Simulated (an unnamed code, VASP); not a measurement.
## Cu2O (Cuprite) in two plane-wave programs

Aim: how closely do two programs agree when they are given the same cell, functional and k mesh? The cell is taken from a series of VASP runs on this material, whose earlier steps may have relaxed, scaled or displaced it; both programs get it as it stands.

Program: the unnamed code. Level of theory: plane waves, with VASP 6.6.1 beside it; band structure at LDA and band structure at HSE06. Results are calculated unless marked as measured.

### Step 1. The structure

Symmetry: Pn-3m, No. 224, cubic system. Conventional cell: a = 4.179 Å, b = 4.179 Å, c = 4.179 Å, α = 90.00°, β = 90.00°, γ = 90.00°. Cu has 2 O at 1.81 Å nearest. Nearest to O lie 4 Cu at 1.81 Å. Farther neighbours and most contacts between anions are not listed.

Structure file:

```cif
data_structure
_symmetry_space_group_name_H-M 'Pn-3m:1'
_symmetry_Int_Tables_number 224
_cell_length_a 4.1793
_cell_length_b 4.1793
_cell_length_c 4.1793
_cell_angle_alpha 90.000
_cell_angle_beta 90.000
_cell_angle_gamma 90.000
_cell_volume 73.00
loop_
_atom_site_label
_atom_site_type_symbol
_atom_site_symmetry_multiplicity
_atom_site_Wyckoff_symbol
_atom_site_fract_x
_atom_site_fract_y
_atom_site_fract_z
_atom_site_occupancy
Cu1 Cu 4 b 0.75000 0.25000 0.75000 1
O1 O 2 a 0.50000 0.50000 0.50000 1
```

### Step 2. The unnamed code: band structure, LDA

The unnamed code runs on its default PAW (the set named soft_2) files.

The same path points are solved in both programs, so levels can be compared one by one.

Input file input.yaml:

```yaml
crystal:
  lattice:
    - [4.1793353169, 0.0, 0.0]
    - [0.0, 4.1793353169, 0.0]
    - [0.0, 0.0, 4.1793353169]
  atoms:
    - { symbol: Cu, position: [0.75, 0.25, 0.75] }
    - { symbol: Cu, position: [0.25, 0.75, 0.75] }
    - { symbol: Cu, position: [0.75, 0.75, 0.25] }
    - { symbol: Cu, position: [0.25, 0.25, 0.25] }
    - { symbol: O, position: [0.5, 0.5, 0.5] }
    - { symbol: O, position: [0.0, 0.0, 0.0] }
hamiltonian:
  xc: lda
  pseudopotentials: { kind: paw }
kpoints:
  mp_grid: { grid: [6, 6, 6] }
  band_path:
    path:
      - [0.0, 0.0, 0.0]
      - [0.0, 0.07143, 0.0]
      - [0.0, 0.21429, 0.0]
      - [0.0, 0.28571, 0.0]
      - [0.0, 0.42857, 0.0]
      - [0.0, 0.5, 0.0]
      - [0.07143, 0.5, 0.0]
      - [0.21429, 0.5, 0.0]
      - [0.28571, 0.5, 0.0]
      - [0.42857, 0.5, 0.0]
      - [0.5, 0.5, 0.0]
      - [0.42857, 0.42857, 0.0]
      - [0.28571, 0.28571, 0.0]
      - [0.14286, 0.14286, 0.0]
      - [0.07143, 0.07143, 0.0]
      - [0.0, 0.0, 0.0]
      - [0.07143, 0.07143, 0.07143]
      - [0.21429, 0.21429, 0.21429]
      - [0.35714, 0.35714, 0.35714]
      - [0.42857, 0.42857, 0.42857]
      - [0.5, 0.5, 0.5]
      - [0.35714, 0.5, 0.35714]
      - [0.28571, 0.5, 0.28571]
      - [0.14286, 0.5, 0.14286]
      - [0.07143, 0.5, 0.07143]
      - [0.5, 0.5, 0.0]
      - [0.5, 0.5, 0.14286]
      - [0.5, 0.5, 0.21429]
      - [0.5, 0.5, 0.35714]
      - [0.5, 0.5, 0.5]
    npoints: 1
scf:
  occupations: { method: gaussian, width: 0.03 }
  n_extra_bands: 9
output:
  forces: true
  stress: true
  eigenvalues: true
```

Launch:

```
dft run input.yaml --threads 4 --pin off --max-ram 9216MiB --backend cpu --events-out ev --progress --plain --runs-dir out
```

Numbers of over 12 decimals in the logs are rounded to 6 here.

Output:

```text
scf.n_extra_bands = 9 over 44 filled bands (N_el = 88.0): the run solves 53 bands
Engine: dft, x86_64-unknown-linux-gnu
Pseudopotentials: kind: paw
Pseudopotential: Cu, paw, valence charge 19, recommended cutoff 420 eV (normal), Cu.paw
Pseudopotential: O, paw, valence charge 6, recommended cutoff 420 eV (normal), O.paw
Functional definition: SPW92
  exchange = slater_x
  correlation = pw_c
Crystal: 6 atoms, lattice volume = 73.000 Å³
Basis set: ecut = 420 eV, 1365 PW (Γ)
Bands: 53, of which v1, the nominal top of the filled ones, is band 44 counted from 1 (43 counted from 0)
Symmetry: 48 space group operations
Space group: Pn-3m (ITA 224), of the structure as read, at distance tolerance 4.2e-5 Å
k-points: 20 of 216
Non-local potential: Cu, projectors of the file, l = 0: 3, l = 1: 2, l = 2: 3, l = 3: 1
Non-local potential: O, projectors of the file, l = 0: 2, l = 1: 2, l = 2: 1
PAW form: soft (Blöchl's): semilocal exchange-correlation on the pseudo side does not see the compensation charge
PAW frozen core: Cu, regenerated for the run's functional, and the local potential with it (the file was generated under x = pbe(κ = 0.804, μ = 0.219515), c = pbe(β = 0.066725))
PAW frozen core: O, regenerated for the run's functional, and the local potential with it (the file was generated under x = pbe(κ = 0.804, μ = 0.219515), c = pbe(β = 0.066725))
PAW one-centre angular grid: Cu, 590 points (default); XC on 64 Gauss nodes
PAW one-centre angular grid: O, 110 points (default); XC on 64 Gauss nodes
Initial density: superposition of atomic densities (neutral atoms: chi_scale 0, normalization atom), corrected by the library's trained network
Initial wavefunctions: pseudopotential atomic-orbital guess
Functional: x = slater, c = lda
SCF iter   1: F=—  HF=-27330.670277 eV  |F-HF|=—  |Δ(HF+E_count)|=         —  Δρ=2.39e-2  dr2=2.48e-1  ethr=1.77e-3  ⟨swp⟩=6.2  Hψ=3747  notcnv=0
preconditioner: auto → Resta (q_TF=auto, 2.815 Å⁻¹)  ε∞=11.0  [insulator: Δε(μ)=0.674 eV  Ē_g=10.286 eV  σ=0.030 eV  W_gap=1.00  n_scr=26 (ndim 8)  ℏωp=32.5 eV  f_vac=0.015  D(μ)=0.00/eV (n_scr^D=0)  ε∞_Penn≈11.0]
SCF iter   2: F=—  HF=-27330.629989 eV  |F-HF|=—  |Δ(HF+E_count)|=   4.03e-2  Δρ=1.12e-2  dr2=5.47e-2  ethr=2.82e-4  ⟨swp⟩=2.2  Hψ=1865  notcnv=0  defer=62
SCF iter   3: F=—  HF=-27330.609743 eV  |F-HF|=—  |Δ(HF+E_count)|=   2.02e-2  Δρ=5.17e-3  dr2=9.51e-3  ethr=6.21e-5  ⟨swp⟩=2.4  Hψ=1920  notcnv=0  defer=62
SCF iter   4: F=—  HF=-27330.607951 eV  |F-HF|=—  |Δ(HF+E_count)|=   1.79e-3  Δρ=1.88e-3  dr2=1.29e-3  ethr=1.08e-5  ⟨swp⟩=2.2  Hψ=1376  notcnv=0  defer=62
SCF iter   5: F=—  HF=-27330.607580 eV  |F-HF|=—  |Δ(HF+E_count)|=   3.71e-4  Δρ=3.33e-4  dr2=6.02e-5  ethr=1.46e-6  ⟨swp⟩=2.4  Hψ=1426  notcnv=0  defer=62
SCF iter   6: F=—  HF=-27330.607568 eV  |F-HF|=—  |Δ(HF+E_count)|=   1.19e-5  Δρ=8.68e-5  dr2=2.45e-6  ethr=6.84e-8  ⟨swp⟩=2.1  Hψ=1495  notcnv=0  defer=62
SCF iter   7: F=—  HF=-27330.607568 eV  |F-HF|=—  |Δ(HF+E_count)|=   2.00e-7  Δρ=3.37e-5  dr2=4.48e-7  ethr=2.79e-9  ⟨swp⟩=1.4  Hψ=1207  notcnv=0  defer=62
SCF iter   8: F=-27330.607568 eV  HF=-27330.607568 eV  |F-HF|=4.91e-9  |Δ(HF+E_count)|=   5.71e-9  Δρ=3.24e-6  dr2=8.42e-9  ethr=1.14e-10  ⟨swp⟩=8.2  Hψ=4155  notcnv=0
SCF 1 converged in 8 iterations: F = -27330.607568 eV  dr2 = 8.42e-9
  greatest PAW one-centre occupation: 1.000 electrons in one spin orbital (limit 2), on the Cu atom at site 0 (counted from 0), in its partial waves of l = 0
NSCF: frozen V_eff on 30 k-points
SCF converged after 8 iterations
Free energy (F): -27330.607568 eV
Harris-Foulkes:  -27330.607568 eV  (|F-HF|=4.91e-9)
Internal energy: -27330.607568 eV  (E = F + TS)
E sigma→0 (E₀):  -27330.607568 eV
Fermi energy:    11.909872 eV
--- Per-component energies (eV) ---
  E_band       = -1783.817738
  E_kinetic    = 1547.758146
  E_local      = -19342.503209  (includes V_loc(G=0)·N_el)
  E_nonlocal   = 1692.999574
  E_hartree    = 8428.261702
  E_xc         = -495.833659
  E_vxc        = -641.435292  (∫ρ·V_xc dr)
  E_paw        = -6676.588932  (= ΣΔE_a)
  E_vpaw       = -1897.170892  (= ΣTr[D̂ρ^β])
  E_aug_tail   = 0.005771  (compensation charges beyond the density's cutoff)
  E_ewald      = -12486.699444
  E_core_change = 1.992483  (= ΣΔE_core)
  E_smearing   = -0.000000  (= −TS)
  E_closure    = 0.000000  (closes the sum)
  Σ components = -27330.607568   (vs F -27330.607568, Δ=0.00e0)
--- Forces (eV/Å), atoms counted from 1 ---
  atom   1  Cu     0.00000000    -0.00000000     0.00000000
  atom   2  Cu     0.00000000    -0.00000000     0.00000000
  atom   3  Cu     0.00000000    -0.00000000    -0.00000000
  atom   4  Cu     0.00000000    -0.00000000     0.00000000
  atom   5  O      0.00000000     0.00000000     0.00000000
  atom   6  O     -0.00000000    -0.00000000    -0.00000000
  max |Σ_I F_I| component: 3.47e-18 eV/Å
--- Stress (GPa, compression-positive) ---
       -1.326415       0.000000       0.000000
        0.000000      -1.326415       0.000000
        0.000000       0.000000      -1.326415
  P = ⅓ Tr σ = -1.3264 GPa (-13.264 kbar)
--- Band table (eV; the first three rows and the last of 20) ---
  k-point 0: bands = [... 40 lower, 9.8773, 11.5681, 11.5681, 11.5681, 12.2502, 12.5672, 12.5672, 19.7690, ... 5 higher]
  k-point 1: bands = [... 40 lower, 9.8508, 10.5695, 11.4916, 11.4916, 12.4934, 13.0454, 13.6460, 19.2771, ... 5 higher]
  k-point 2: bands = [... 40 lower, 10.0454, 10.0454, 11.2854, 11.2854, 13.1517, 14.1974, 14.3908, 17.6013, ... 5 higher]
  k-point 19: bands = [... 40 lower, 10.4966, 10.9520, 10.9520, 10.9520, 13.8939, 13.8939, 13.8939, 16.6168, ... 5 higher]
```

It took 2.4 s on 4 threads of Intel Xeon Platinum 8559C (Emerald Rapids), shared host; peak memory 0.46 GiB.

In the SCF lines HF is the Harris–Foulkes energy and dr2 the Hartree energy of the density residual, in eV; the loop may stop once dr2 is under the threshold and the program's other checks hold. Hψ counts applications of the Hamiltonian.

### Step 3. VASP: band structure, LDA

The same cell, functional (in two slightly different forms), mesh and smearing now go to VASP, with its own data sets and cutoff.

Lines of VASP's logs that name or quote its potential files are left out.

Input file INCAR:

```
SYSTEM = Cu2O
PREC = Accurate
ENCUT = 460
EDIFF = 1E-06
NELM = 100
ISMEAR = 0
SIGMA = 0.03
LREAL = .FALSE.
ALGO = Normal
GGA = CA
NBANDS = 44
LORBIT = 11
LWAVE = .FALSE.
LCHARG = .FALSE.
KPAR = 4
LASPH = .TRUE.
```

Input file POSCAR:

```
Cu2O
1.0
    4.1793353169      0.0000000000      0.0000000000
    0.0000000000      4.1793353169      0.0000000000
    0.0000000000      0.0000000000      4.1793353169
Cu O
4 2
Direct
    0.7500000000      0.2500000000      0.7500000000
    0.2500000000      0.7500000000      0.7500000000
    0.7500000000      0.7500000000      0.2500000000
    0.2500000000      0.2500000000      0.2500000000
    0.5000000000      0.5000000000      0.5000000000
    0.0000000000      0.0000000000      0.0000000000
```

Input file KPOINTS:

```
Automatic mesh
0
Gamma
6 6 6
0 0 0
```

Input file KPOINTS_OPT:

```
Line mode
8
Line-mode
Reciprocal
  0.00000000   0.00000000   0.00000000 GAMMA
  0.00000000   0.50000000   0.00000000 X

  0.00000000   0.50000000   0.00000000 X
  0.50000000   0.50000000   0.00000000 M

  0.50000000   0.50000000   0.00000000 M
  0.00000000   0.00000000   0.00000000 GAMMA

  0.00000000   0.00000000   0.00000000 GAMMA
  0.50000000   0.50000000   0.50000000 R

  0.50000000   0.50000000   0.50000000 R
  0.00000000   0.50000000   0.00000000 X

  0.50000000   0.50000000   0.00000000 M
  0.50000000   0.50000000   0.50000000 R
```

PAW data sets: Cu and O (LDA family, release 64).

Launch:

```
mpirun -np 4 vasp_std
```

Output:

```text
[banner, memory and clock lines left out]
running    4 mpi-ranks, on    1 nodes
 distrk:  each k-point on    1 cores,    4 groups
 distr:  one band on    1 cores,    1 groups

 POSCAR found type information on POSCAR CuO
 POSCAR found :  2 types and       6 ions
 LDA part: xc-table for (Slater(with rela. corr.)+CA(PZ))
 , standard interpolation
 POSCAR, INCAR and KPOINTS ok, starting setup
 FFT: planning ... GRIDC
 FFT: planning ... GRID_SOFT
 FFT: planning ... GRID
 WAVECAR not read
 entering main loop
       N       E                     dE             d eps       ncg     rms          rms(c)
DAV:   1     0.536109864013E+03    0.53611E+03   -0.21733E+04  1804   0.190E+03
DAV:   2     0.577038467518E+02   -0.47841E+03   -0.44095E+03  1760   0.397E+02
DAV:   3    -0.337110941001E+02   -0.91415E+02   -0.85383E+02  1872   0.188E+02
DAV:   4    -0.388014269112E+02   -0.50903E+01   -0.50284E+01  2424   0.552E+01
DAV:   5    -0.388665943025E+02   -0.65167E-01   -0.65134E-01  2408   0.670E+00    0.189E+01
DAV:   6    -0.360686324179E+02    0.27980E+01   -0.39656E+01  2288   0.120E+02    0.125E+01
DAV:   7    -0.326454721719E+02    0.34232E+01   -0.12067E+01  2404   0.763E+01    0.277E+00
DAV:   8    -0.326441210084E+02    0.13512E-02   -0.77005E-01  2248   0.507E+00    0.159E+00
DAV:   9    -0.326044720705E+02    0.39649E-01   -0.46786E-02  2176   0.257E+00    0.454E-01
DAV:  10    -0.326012961998E+02    0.31759E-02   -0.13464E-02  2436   0.163E+00    0.136E-01
DAV:  11    -0.326010827397E+02    0.21346E-03   -0.14032E-03  2584   0.397E-01    0.520E-02
DAV:  12    -0.326010387502E+02    0.43989E-04   -0.19414E-04  2420   0.148E-01    0.110E-02
DAV:  13    -0.326010400525E+02   -0.13024E-05   -0.28779E-05  2432   0.533E-02    0.472E-03
DAV:  14    -0.326010398666E+02    0.18598E-06   -0.19822E-06  1304   0.214E-02
   1 F= -.32601040E+02 E0= -.32601040E+02  d E =-.163817E-19
 Start KPOINTS_OPT (optional k-point list driver)
k-point batch [1-20\48]
       N       E                     dE             ncg
DAV:   1     0.118934718295E+05   -0.10086E+05     1812
DAV:   2     0.266042829701E+04   -0.92330E+04     1760
DAV:   3     0.884361242923E+03   -0.17761E+04     1884
DAV:   4     0.783491365581E+03   -0.10087E+03     2276
DAV:   5     0.782083486291E+03   -0.14079E+01     2144
DAV:   6     0.782052533645E+03   -0.30953E-01     2248
DAV:   7     0.782051382341E+03   -0.11513E-02     2192
DAV:   8     0.782051323391E+03   -0.58949E-04     2020
DAV:   9     0.782051320186E+03   -0.32054E-05     1600
DAV:  10     0.782051319799E+03   -0.38705E-06     1212
[...]
k-point batch [41-48\48]
       N       E                     dE             ncg
DAV:   1     0.245472345694E+05   -0.98110E+04      740
DAV:   2     0.208769164866E+05   -0.36703E+04      712
DAV:   3     0.201944891405E+05   -0.68243E+03      772
DAV:   4     0.201604761409E+05   -0.34013E+02      928
DAV:   5     0.201600312583E+05   -0.44488E+00      888
DAV:   6     0.201600214483E+05   -0.98101E-02      936
DAV:   7     0.201600211356E+05   -0.31270E-03      888
DAV:   8     0.201600211233E+05   -0.12276E-04      728
DAV:   9     0.201600211227E+05   -0.63945E-06      616
```

Hardware: 4 MPI ranks of AMD EPYC 7R43 (Zen 3), shared host.

OUTCAR, selected parts (step 3):

```text
ion  position               nearest neighbor table
   1  0.750  0.250  0.750-   5 1.81   6 1.81
   2  0.250  0.750  0.750-   5 1.81   6 1.81
   3  0.750  0.750  0.250-   5 1.81   6 1.81
   4  0.250  0.250  0.250-   5 1.81   6 1.81
   5  0.500  0.500  0.500-   1 1.81   2 1.81   3 1.81   4 1.81
   6  0.000  0.000  0.000-   1 1.81   2 1.81   3 1.81   4 1.81

  LATTYP: Found a simple cubic cell.
 ALAT       =     4.1793353169

 Subroutine GETGRP returns: Found 48 space group operations
 (whereof 24 operations were pure point group operations)

The static configuration has the point symmetry T_d .
 The point group associated with its full space group is O_h .

 Found     20 irreducible k-points:

   k-points           NKPTS =     20   k-points in BZ     NKDIM =     20   number of bands    NBANDS=     44

   dimension x,y,z NGX =    30 NGY =   30 NGZ =   30
   dimension x,y,z NGXF=    60 NGYF=   60 NGZF=   60

   ENCUT  =  460.0 eV  33.81 Ry    5.81 a.u.   7.31  7.31  7.31*2*pi/ulx,y,z

   NELECT =      56.0000    total number of electrons

 k-points in reciprocal lattice and weights: Automatic mesh
   0.00000000  0.00000000  0.00000000       0.005
   0.16666667  0.00000000  0.00000000       0.028
   0.33333333  0.00000000  0.00000000       0.028
   0.50000000  0.00000000  0.00000000       0.014
   0.16666667  0.16666667  0.00000000       0.056
   0.33333333  0.16666667  0.00000000       0.111
   0.50000000  0.16666667  0.00000000       0.056
   0.33333333  0.33333333  0.00000000       0.056
   0.50000000  0.33333333  0.00000000       0.056
[...]
0.50000000  0.50000000  0.33333333       0.028
   0.50000000  0.50000000  0.50000000       0.005

 average (electrostatic) potential at core
       1 -66.5342       2 -66.5342       3 -66.5342       4 -66.5342       5 -72.7173
       6 -72.7173

 E-fermi :   5.2978

 k-point     1 :       0.0000    0.0000    0.0000
  band No.  band energies     occupation
    ...
     24       3.3989      2.00000
     25       3.3989      2.00000
     26       5.1149      2.00000
     27       5.1149      2.00000
     28       5.1149      2.00000
     29       5.8056      0.00000
     30       6.1526      0.00000
     31       6.1526      0.00000
     32      13.3697      0.00000
     33      13.3697      0.00000
    ...

 k-point     2 :       0.1667    0.0000    0.0000
  band No.  band energies     occupation
    ...
     24       3.3754      2.00000
     25       3.3754      2.00000
     26       4.1286      2.00000
     27       5.0391      2.00000
     28       5.0391      2.00000
     29       6.0513      0.00000
     30       6.6259      0.00000
     31       7.2184      0.00000
     32      12.8762      0.00000
     33      13.2136      0.00000
    ...

 k-point     3 :       0.3333    0.0000    0.0000
  band No.  band energies     occupation
    ...
     24       3.2910      2.00000
     25       3.5896      2.00000
     26       3.5896      2.00000
     27       4.8338      2.00000
     28       4.8338      2.00000
     29       6.7153      0.00000
     30       7.7732      0.00000
     31       7.9614      0.00000
     32      11.1790      0.00000
     33      12.9274      0.00000
    ...

  Total       -0.3282151     -0.3282151     -0.3282151     -0.0000000      0.0000000     -0.0000000
  in kB       -7.2035650     -7.2035650     -7.2035650     -0.0000000      0.0000000     -0.0000000
  external PRESSURE =      -7.2035650 kB  Pullay stress =       0.0000000 kB

  energy-cutoff  :      460.00
  volume of cell :       73.00
      direct lattice vectors                 reciprocal lattice vectors
     4.179335317  0.000000000  0.000000000     0.239272498  0.000000000  0.000000000
     0.000000000  4.179335317  0.000000000     0.000000000  0.239272498  0.000000000
     0.000000000  0.000000000  4.179335317     0.000000000  0.000000000  0.239272498

 POSITION                                       TOTAL-FORCE (eV/Angst)
 -----------------------------------------------------------------------------------
      3.13450      1.04483      3.13450        -0.000000     -0.000000     -0.000000
      1.04483      3.13450      3.13450         0.000000      0.000000      0.000000
      3.13450      3.13450      1.04483        -0.000000     -0.000000      0.000000
      1.04483      1.04483      1.04483        -0.000000      0.000000      0.000000
      2.08967      2.08967      2.08967         0.000000     -0.000000     -0.000000
      0.00000      0.00000      0.00000         0.000000     -0.000000     -0.000000
 -----------------------------------------------------------------------------------
    total drift:                                0.000000      0.000000      0.000000

  FREE ENERGIE OF THE ION-ELECTRON SYSTEM (eV)
  ---------------------------------------------------
  free  energy   TOTEN  =       -32.6010398666 eV

  energy  without entropy=      -32.6010398666  energy(sigma->0) =      -32.60103987

 total charge
# of ion       s       p       d       tot
------------------------------------------
    1        0.452   0.370   9.236  10.058
    2        0.452   0.370   9.236  10.058
    3        0.452   0.370   9.236  10.058
    4        0.452   0.370   9.236  10.058
    5        1.539   3.502   0.000   5.041
    6        1.539   3.502   0.000   5.041
--------------------------------------------------
tot          4.884   8.485  36.945  50.314

[... 3 further parts left out ...]
```

This run has no spin polarisation, so a moment on Cu, if there is one, isn't seen.

### Step 4. Differences

Known differences besides the potentials themselves: the two LDA forms differ slightly; the data sets hold 88 valence electrons in the unnamed code (default PAW (the set named soft_2) files) and 56 in VASP; the cutoff is 420 eV in the unnamed code and 460 eV in VASP; VASP's log shows a relativistic correction to its local exchange, the unnamed code's none. Total energies have different zeros and are not compared.

Both answers:

```csv
quantity,unnamed code,VASP,difference
pressure (GPa),-1.33,-0.72,-0.61
pressure without the unnamed code's Pulay correction (GPa),-1.83,-0.72,-1.11
gap over the path points (eV),0.682,0.691,-0.009
```

Levels at points of the path, from each program's valence-band top (eV; 4 filled, then empty):

```csv
k (reciprocal lattice),unnamed code,VASP
0.000 0.000 0.000,-1.69 0.00 0.00 0.00 0.68 1.00 1.00,-1.72 0.00 0.00 0.00 0.69 1.04 1.04
0.000 0.071 0.000,-1.70 -0.31 -0.01 -0.01 0.73 1.09 1.33,-1.72 -0.30 -0.01 -0.01 0.74 1.13 1.36
0.000 0.214 0.000,-1.72 -1.32 -0.12 -0.12 1.08 1.75 2.41,-1.73 -1.31 -0.12 -0.12 1.09 1.79 2.43
0.000 0.286 0.000,-1.62 -1.62 -0.21 -0.21 1.36 2.25 2.74,-1.63 -1.63 -0.21 -0.21 1.38 2.28 2.76
0.000 0.429 0.000,-1.34 -1.34 -0.41 -0.41 2.06 2.68 3.48,-1.34 -1.34 -0.41 -0.41 2.08 2.71 3.50
0.000 0.500 0.000,-1.29 -1.29 -0.45 -0.45 2.40 2.40 4.18,-1.29 -1.29 -0.45 -0.45 2.42 2.42 4.21
0.071 0.500 0.000,-1.30 -1.30 -0.46 -0.46 2.41 2.41 4.14,-1.30 -1.30 -0.46 -0.46 2.44 2.44 4.17
0.214 0.500 0.000,-1.34 -1.34 -0.57 -0.57 2.38 2.38 3.95,-1.34 -1.34 -0.57 -0.57 2.40 2.40 3.98
0.286 0.500 0.000,-1.35 -1.35 -0.63 -0.63 2.26 2.26 3.91,-1.35 -1.35 -0.63 -0.63 2.28 2.28 3.94
0.429 0.500 0.000,-1.32 -1.32 -0.71 -0.71 1.98 1.98 3.94,-1.32 -1.32 -0.71 -0.71 2.00 2.00 3.97
```

Among the levels compared at these points, filled levels agree within 25 meV and empty ones within 42 meV. The unnamed code's pressure holds a Pulay correction of 0.51 GPa; VASP's holds none.

(Part 1 of 2 ends here.)

[Lines on the potential files, build, host, timing and source positions are cut from VASP's logs without a mark.]

[Logs are printed without paths, hosts, clocks, repeated set-up lines and the standing remarks that a program may print on its own settings, such as how far it seeks lower states.]

[Hosts, paths, dates, database ids (printed as entryN), source tags and the programs' standing remarks are cut or masked in the printed files.]
